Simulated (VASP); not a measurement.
# Sr4Mg4F15 (a cell with a defect) in VASP: notebook

Runs on Sr4Mg4F15 (a cell with a defect). Level: PBEsol. Tasks: single point.

Program: VASP 6.6.1. These are calculated values, not measurements. Logs are shortened: lines on timing, memory, paths and dates and some standing lists are left out, and cuts for length are marked.

## (1) The crystal as given

The cell holds a defect, 23 atoms: a = 7.859 Å, b = 5.605 Å, c = 7.503 Å, α = 90.00°, β = 105.18°, γ = 90.00°.

The cell was built by a generator and needn't be a form met in nature.

## (2) Single point, PBEsol

File INCAR:

```
  ALGO = Normal
  EDIFF = 1E-6
  ENCUT = 520
  GGA = PS
  ISIF = 2
  ISMEAR = -1
  LASPH = True
  LCHARG = False
  LREAL = Auto
  LWAVE = False
  NBANDS = 94
  NELECT = 152.0
  NELM = 100
  PREC = Accurate
  SIGMA = 0.01
```

File KPOINTS:

```
k-points
0
Gamma
  1 1 1
```

File POSCAR:

```
Sr4Mg4F15
1.0
    7.8590821200      0.0000000000      0.0000000000
    0.0000000000      0.0000000000     -5.6054436900
   -1.9647705300      7.2409890500      0.0000000000
Sr Mg F
4 4 15
Direct
    0.3249614359      0.9523995889      0.3047194700
    0.1664322048      0.4680792233      0.6814251666
    0.8315519666      0.9670821321      0.3236744556
    0.6725929629      0.4748801905      0.6691341638
    0.0398903128      0.4048093983      0.1640115644
    0.4596303464      0.8987679568      0.8396037579
    0.5404391203      0.3998314936      0.1623668235
    0.9576563917      0.9085115227      0.8375461771
    0.0761296898      0.6923514836      0.3128118305
    0.4872304572      0.5507838181      0.9170536755
    0.0125892352      0.0645309052      0.0775366083
    0.1131514544      0.2195604204      0.4099472819
    0.3930502839      0.7241138305      0.5941323800
    0.2869449051      0.3768462871      0.1493100451
    0.2125954902      0.8688256874      0.8544829431
    0.5805114131      0.6842435337      0.3189314583
    0.9220162455      0.1933563431      0.6813817482
    0.9709251573      0.5634802328      0.9227851609
    0.5254293533      0.0552989594      0.0802974317
    0.5910373231      0.2124708934      0.4091389556
    0.9028956847      0.7228363348      0.5945255607
    0.7933762168      0.3753877421      0.1775930359
    0.7059076324      0.8831532410      0.8286984222
```

Potentials or basis: VASP PAW PBE potentials, release 64 (Sr_sv, Mg, F).

On the command line:

```bash
$ cat potpaw_PBE.64/Sr_sv/POTCAR potpaw_PBE.64/Mg/POTCAR potpaw_PBE.64/F/POTCAR > POTCAR
$ mpirun -np 1 vasp_gam > vasp.out
```

OUTCAR:

```text
EDIFF = 1E-6
   ENCUT = 520
   GGA = PS
   ISIF = 2
   ISMEAR = -1
   LASPH = True
   LREAL = Auto
   NELECT = 152.0
   NELM = 100
   PREC = Accurate

 ion  position               nearest neighbor table
   1  0.325  0.952  0.305-   9 2.45  13 2.46  16 2.49  20 2.50  12 2.52  14 2.63  19 2.65  11 2.67
                            15 3.29   7 3.35   5 3.37  14 3.42   5 3.78   7 3.81   6 3.88   6 3.91
   2  0.166  0.468  0.681-  12 2.41  21 2.46  17 2.46  13 2.50  15 2.57  10 2.71  18 2.72   9 2.95
                             6 3.33   8 3.34  14 3.43   5 3.76   4 3.86   8 3.86   6 3.93   4 4.00
   3  0.832  0.967  0.324-  21 2.39   9 2.48  22 2.52  16 2.52  20 2.55  12 2.56  19 2.66  11 2.67
                            17 2.88   7 3.34   5 3.34  22 3.48   8 3.74   5 3.88   1 3.92   7 3.92
   4  0.673  0.475  0.669-  20 2.39  21 2.46  17 2.50  13 2.54  23 2.56  18 2.65  10 2.68  16 2.79
                             8 3.32   6 3.35  23 3.51   7 3.69   2 3.86   8 3.90   6 4.00   2 4.00
   5  0.040  0.405  0.164-   9 1.94  18 1.96  22 1.97  14 1.98  11 2.01  12 2.06   3 3.34   1 3.37
                             8 3.65   2 3.76   1 3.78   3 3.88   2 4.01   4 4.08
   6  0.460  0.899  0.840-  19 1.95  23 1.96  15 1.98  13 2.03  10 2.03   2 3.33   4 3.35   7 3.64
                             7 3.65   1 3.88   1 3.91   2 3.93   4 4.00   3 4.04
   7  0.540  0.400  0.162-  16 1.96  22 1.97  10 1.97  14 1.97  19 2.02  20 2.07   3 3.34   1 3.35
                             6 3.64   6 3.65   4 3.69   1 3.81   3 3.92   2 4.03   4 4.12
   8  0.958  0.909  0.838-  11 1.95  17 1.96  23 1.97  15 1.99  18 2.03  21 2.05   4 3.32   2 3.34
                             5 3.65   3 3.74   2 3.86   4 3.90   1 3.92   3 4.04
   9  0.076  0.692  0.313-   5 1.94   1 2.45   3 2.48   2 2.95
  10  0.487  0.551  0.917-   7 1.97   6 2.03   4 2.68   2 2.71
  11  0.013  0.065  0.078-   8 1.95   5 2.01   3 2.67   1 2.67
  12  0.113  0.220  0.410-   5 2.06   2 2.41   1 2.52   3 2.56
  13  0.393  0.724  0.594-   6 2.03   1 2.46   2 2.50   4 2.54
  14  0.287  0.377  0.149-   7 1.97   5 1.98   1 2.63   1 3.42   2 3.43
  15  0.213  0.869  0.854-   6 1.98   8 1.99   2 2.57   1 3.29
  16  0.581  0.684  0.319-   7 1.96   1 2.49   3 2.52   4 2.79
  17  0.922  0.193  0.681-   8 1.96   2 2.46   4 2.50   3 2.88
  18  0.971  0.563  0.923-   5 1.96   8 2.03   4 2.65   2 2.72
  19  0.525  0.055  0.080-   6 1.95   7 2.02   1 2.65   3 2.66
  20  0.591  0.212  0.409-   7 2.07   4 2.39   1 2.50   3 2.55
  21  0.903  0.723  0.595-   8 2.05   3 2.39   2 2.46   4 2.46
  22  0.793  0.375  0.178-   7 1.97   5 1.97   3 2.52   3 3.48
  23  0.706  0.883  0.829-   6 1.96   8 1.97   4 2.56   4 3.51

  LATTYP: Found a simple monoclinic cell.
 ALAT       =     7.5028158486
 B/A-ratio  =     0.7471119914
 C/A-ratio  =     1.0474843417
 COS(beta)  =    -0.2618710854

  Lattice vectors:

 A1 = (  -1.9647705300,   7.2409890500,   0.0000000000)
 A2 = (   0.0000000000,   0.0000000000,   5.6054436900)
 A3 = (   7.8590821200,   0.0000000000,   0.0000000000)

Analysis of symmetry for initial positions (statically):
=====================================================================
 Subroutine PRICEL returns:
 Original cell was already a primitive cell.

[... 157 lines left out ...]
   IMIX   =      4    mixing-type and parameters
     AMIX     =   0.40;   BMIX     =  1.00
     AMIX_MAG =   1.60;   BMIX_MAG =  1.00
  volume/ion in A,a.u.               =      13.87        93.59
  Fermi-wavevector in a.u.,A,eV,Ry     =   1.278683  2.416360 22.245926  1.635029
  Thomas-Fermi vector in A             =   2.411211
   LORBIT       =      0    0 simple, 1 ext, 2 COOP (PROOUT), +10 PAW based schemes
   GGA     = PS    functional components
   LHFCALC =     F    Hartree Fock is set to
   AEXX    =    0.0000 exact exchange contribution
   IVDW    =     0    specifies the selected vdW correction
   LEPSILON=     F    determine dielectric tensor
   LRPA    =     F    only Hartree local field effects (RPA)
 non-spin polarized calculation
  energy-cutoff  :      520.00
  volume of cell :      318.99
 maximum number of plane-waves:      4290
 NGX is ok and might be reduce to    60
   NGX = 29   NGY = 21   NGZ = 27

 number of electron     151.9999989 magnetization

 Free energy of the ion-electron system (eV)
  ---------------------------------------------------
  ext. energy  EPLUGINS =         0.00000000
  ---------------------------------------------------
  free energy    TOTEN  =      -129.91601290 eV

  energy without entropy =     -129.91601290  energy(sigma->0) =     -129.91601290

 E-fermi :  -0.9801     XC(G=0):  -9.4846

 val. band max:       -1.3026940244   @ k =   0.0000   0.0000   0.0000
 cond. band min:       3.6396209716   @ k =   0.0000   0.0000   0.0000
 fundamental gap:      4.9423149959
 Fermi energy:        -0.9800710897

 k-point     1 :       0.0000    0.0000    0.0000
  band No.  band energies     occupation
      1     -32.2975      2.00000
      2     -32.1799      2.00000
      3     -31.7402      2.00000
      4     -31.4007      2.00000
      5     -21.8876      2.00000
      6     -21.6361      2.00000
[... 80 lines left out ...]
     87       8.6087      0.00000
     88       8.7118      0.00000
 [bands above 88 left out]

------------------------ aborting loop because EDIFF is reached ----------------------------------------

  FORCE on cell =-STRESS in cart. coord.  units (eV):
  Direction    XX          YY          ZZ          XY          YZ          ZX
  --------------------------------------------------------------------------------------
  -------------------------------------------------------------------------------------
  Total       -8.4298595     -7.6306776     -4.4103917     -0.2067281      0.4341231     -0.2857191
  in kB      -42.3400345    -38.3260425    -22.1517498     -1.0383180      2.1804383     -1.4350604
  external PRESSURE =     -34.2726089 kB  Pullay stress =       0.0000000 kB

 VOLUME and BASIS-vectors are now :
 -----------------------------------------------------------------------------
  energy-cutoff  :      520.00
  volume of cell :      318.99
      direct lattice vectors                 reciprocal lattice vectors
     7.859082120  0.000000000  0.000000000     0.127241322  0.034525670  0.000000000
     0.000000000  0.000000000 -5.605443690     0.000000000  0.000000000 -0.178398010
    -1.964770530  7.240989050  0.000000000     0.000000000  0.138102681  0.000000000

 POSITION                                       TOTAL-FORCE (eV/Angst)
 -----------------------------------------------------------------------------------
      1.95519      2.20647     -5.33862        -0.141621     -0.718442      0.257025
     -0.03084      4.93419     -2.62379        -0.980520     -0.093668     -0.404112
      5.89929      2.34372     -5.42092         0.114003     -0.065614      0.083670
      3.97127      4.84519     -2.66191         0.934991     -0.069582     -0.380940
     -0.00874      1.18761     -2.26914        -0.117057     -0.102196     -0.046875
      1.96264      6.07956     -5.03799         0.112232      0.994735      1.460059
[... 15 lines left out ...]
      5.88628      1.28595     -2.10421        -0.128305     -0.086857      0.015635
      3.91958      6.00060     -4.95047        -0.659121     -0.243998     -0.393352
 -----------------------------------------------------------------------------------
    total drift:                               -0.014576     -0.006010      0.003541

  FREE ENERGIE OF THE ION-ELECTRON SYSTEM (eV)
  ---------------------------------------------------
  free  energy   TOTEN  =      -129.9160128979 eV

  energy  without entropy=     -129.9160128979  energy(sigma->0) =     -129.91601290
```

stdout:

```text
POSCAR found type information on POSCAR SrMgF
 POSCAR found :  3 types and      23 ions
 scaLAPACK will be used
 -----------------------------------------------------------------------------
|                                                                             |
|                                                                             |
|     You enforced a specific xc type in the INCAR file but a different       |
|     I HOPE YOU KNOW WHAT YOU ARE DOING!                                     |
|                                                                             |
 -----------------------------------------------------------------------------

 LDA part: xc-table for (Slater+PW92), standard interpolation
 POSCAR, INCAR and KPOINTS ok, starting setup
 FFT: planning ... GRIDC
 FFT: planning ... GRID_SOFT
 FFT: planning ... GRID
 WAVECAR not read
 entering main loop
 the old and the new charge density differ
 old charge density:   153.00000 new  152.00000
    0.325E+01
```

Run time: 33 s. Hardware: 1 thread of AMD EPYC 9R45 (Zen 5), shared host; peak memory 0.31 GiB.

What came out:

```yaml
Free_energy: -129.9160 eV
Largest_force: 1.770 eV/Å
Band_gap_on_the_k_mesh: 4.94 eV, direct
```

Forces in eV/Å, atoms in the order of the input:
```
Sr  -0.142 -0.718  0.257
Sr  -0.981 -0.094 -0.404
Sr   0.114 -0.066  0.084
Sr   0.935 -0.070 -0.381
Mg  -0.117 -0.102 -0.047
Mg   0.112  0.995  1.460
Mg   0.109  0.386 -0.166
Mg  -0.053  0.147  0.005
F    0.117  0.126  0.056
F   -0.046 -0.414  0.399
F    0.064 -0.068  0.008
F    0.452  0.493  0.045
F   -0.022  0.348 -0.578
F    0.138 -0.048  0.033
F    0.616 -0.281 -0.399
F   -0.110  0.010  0.034
F    0.038  0.035  0.008
F    0.031 -0.147 -0.069
F   -0.097 -0.754 -0.115
F   -0.402  0.346  0.021
F    0.031  0.206  0.125
F   -0.128 -0.087  0.016
F   -0.659 -0.244 -0.393
```

Caveat: the cell carries a net charge on a neutralising background, which shifts energy and pressure; the cell is charged against a uniform background, so pressure and absolute levels hang on convention; the PAW data sets were made with another functional, which shifts forces and pressure a little.

## (3) Single point, PBEsol, collinear spin, twin_end start

File INCAR:

```
PREC = Accurate
ENCUT = 520
EDIFF = 1E-6
ISMEAR = -1
SIGMA = 0.01
LREAL = Auto
LASPH = T
NELM = 150
ALGO = Normal
ISIF = 2
LWAVE = F
LCHARG = F
ISPIN = 2
MAGMOM = 0.01 0.02 0 0.02 0 0.03 0 0 0 0 0 0.01 0 0 0.01 0 0 0 0.01 0 0 0 0.01
LORBIT = 11
NUPDOWN = 1.0
GGA = PS
NBANDS = 98
```

File KPOINTS:

```
regular mesh
0
Gamma
  1 1 1
```

File POSCAR:

```
Sr4Mg4F15
1.0
    7.8590821200      0.0000000000      0.0000000000
    0.0000000000      0.0000000000     -5.6054436900
   -1.9647705300      7.2409890500      0.0000000000
Sr Mg F
4 4 15
Direct
    0.3272556997      0.9611111868      0.3095344377
    0.1716900361      0.4601244159      0.6867709895
    0.8297109933      0.9664046461      0.3205850694
    0.6695622015      0.4699948729      0.6726807853
    0.0390862905      0.4050352703      0.1626105415
    0.4558127104      0.9194081966      0.8288440355
    0.5403917432      0.4055010699      0.1598550785
    0.9581699513      0.9036951052      0.8347653827
    0.0766473884      0.6977463222      0.3046524320
    0.4859672034      0.5712431052      0.9234330542
    0.0102965560      0.0652962686      0.0735216199
    0.1006707220      0.2226963536      0.4043247239
    0.3914319202      0.7125884355      0.5899857430
    0.2876875328      0.3674012193      0.1532952052
    0.2101712561      0.8657912397      0.8539117082
    0.5781675661      0.6871244496      0.3197817022
    0.9209822831      0.1894895092      0.6812343772
    0.9743241099      0.5582403776      0.9202296223
    0.5271181938      0.0585768897      0.0804587584
    0.5990788817      0.2152880946      0.4059450818
    0.9032523077      0.7165147429      0.5907602061
    0.7920208066      0.3800280954      0.1715497086
    0.7089282564      0.8735939264      0.8289009160
```

Potentials or basis: VASP PAW PBE potentials, release 64 (Sr_sv, Mg, F).

On the command line:

```bash
$ cat potpaw_PBE.64/Sr_sv/POTCAR potpaw_PBE.64/Mg/POTCAR potpaw_PBE.64/F/POTCAR > POTCAR
$ mpirun -np 1 vasp_gam > vasp.out
```

Run time: 59 s. Hardware: 1 thread of AMD EPYC 9R45 (Zen 5), shared host; peak memory 0.43 GiB.

It converged, with:

| Property | Result |
| --- | --- |
| Free energy | -126.4193 eV |
| Pressure | 0.2 GPa |
| Largest force | 0.766 eV/Å |
| Net moment | 1.00 μB per cell |
| Site moments | Sr +0.01, +0.03, +0.00; Mg +0.00, +0.06; F +0.00, +0.01 μB |
| Valence electrons inside the program's atomic spheres | Sr 7.94, 7.93; Mg 0.39, 0.34, 0.38; F 6.12, 6.13, 6.11 |

Forces in eV/Å, atoms in the order of the input:
```
Sr  -0.047 -0.201  0.174
Sr  -0.351 -0.053 -0.172
Sr   0.041 -0.046  0.080
Sr   0.330 -0.025 -0.129
Mg  -0.056 -0.056 -0.026
Mg   0.101  0.399  0.645
Mg   0.038  0.194  0.001
Mg  -0.073  0.053  0.008
F    0.061  0.016  0.081
F   -0.046 -0.186  0.203
F    0.023 -0.058 -0.033
F    0.249  0.253 -0.025
F   -0.026  0.178 -0.215
F    0.082 -0.054 -0.110
F    0.290 -0.109 -0.193
F   -0.048 -0.035  0.053
F    0.022  0.029  0.039
F    0.019 -0.018 -0.022
F   -0.051 -0.339 -0.072
F   -0.206  0.122 -0.058
F    0.022  0.104  0.012
F   -0.065 -0.082 -0.048
F   -0.309 -0.089 -0.195
```

Stress tensor (GPa, compression positive):
```
-0.40 -0.01 -0.10
-0.01 -0.02  0.26
-0.10  0.26  1.01
```

Caveat: the PAW data sets were made with another functional, which shifts forces and pressure a little; the total moment is fixed, so each spin has its own Fermi level.
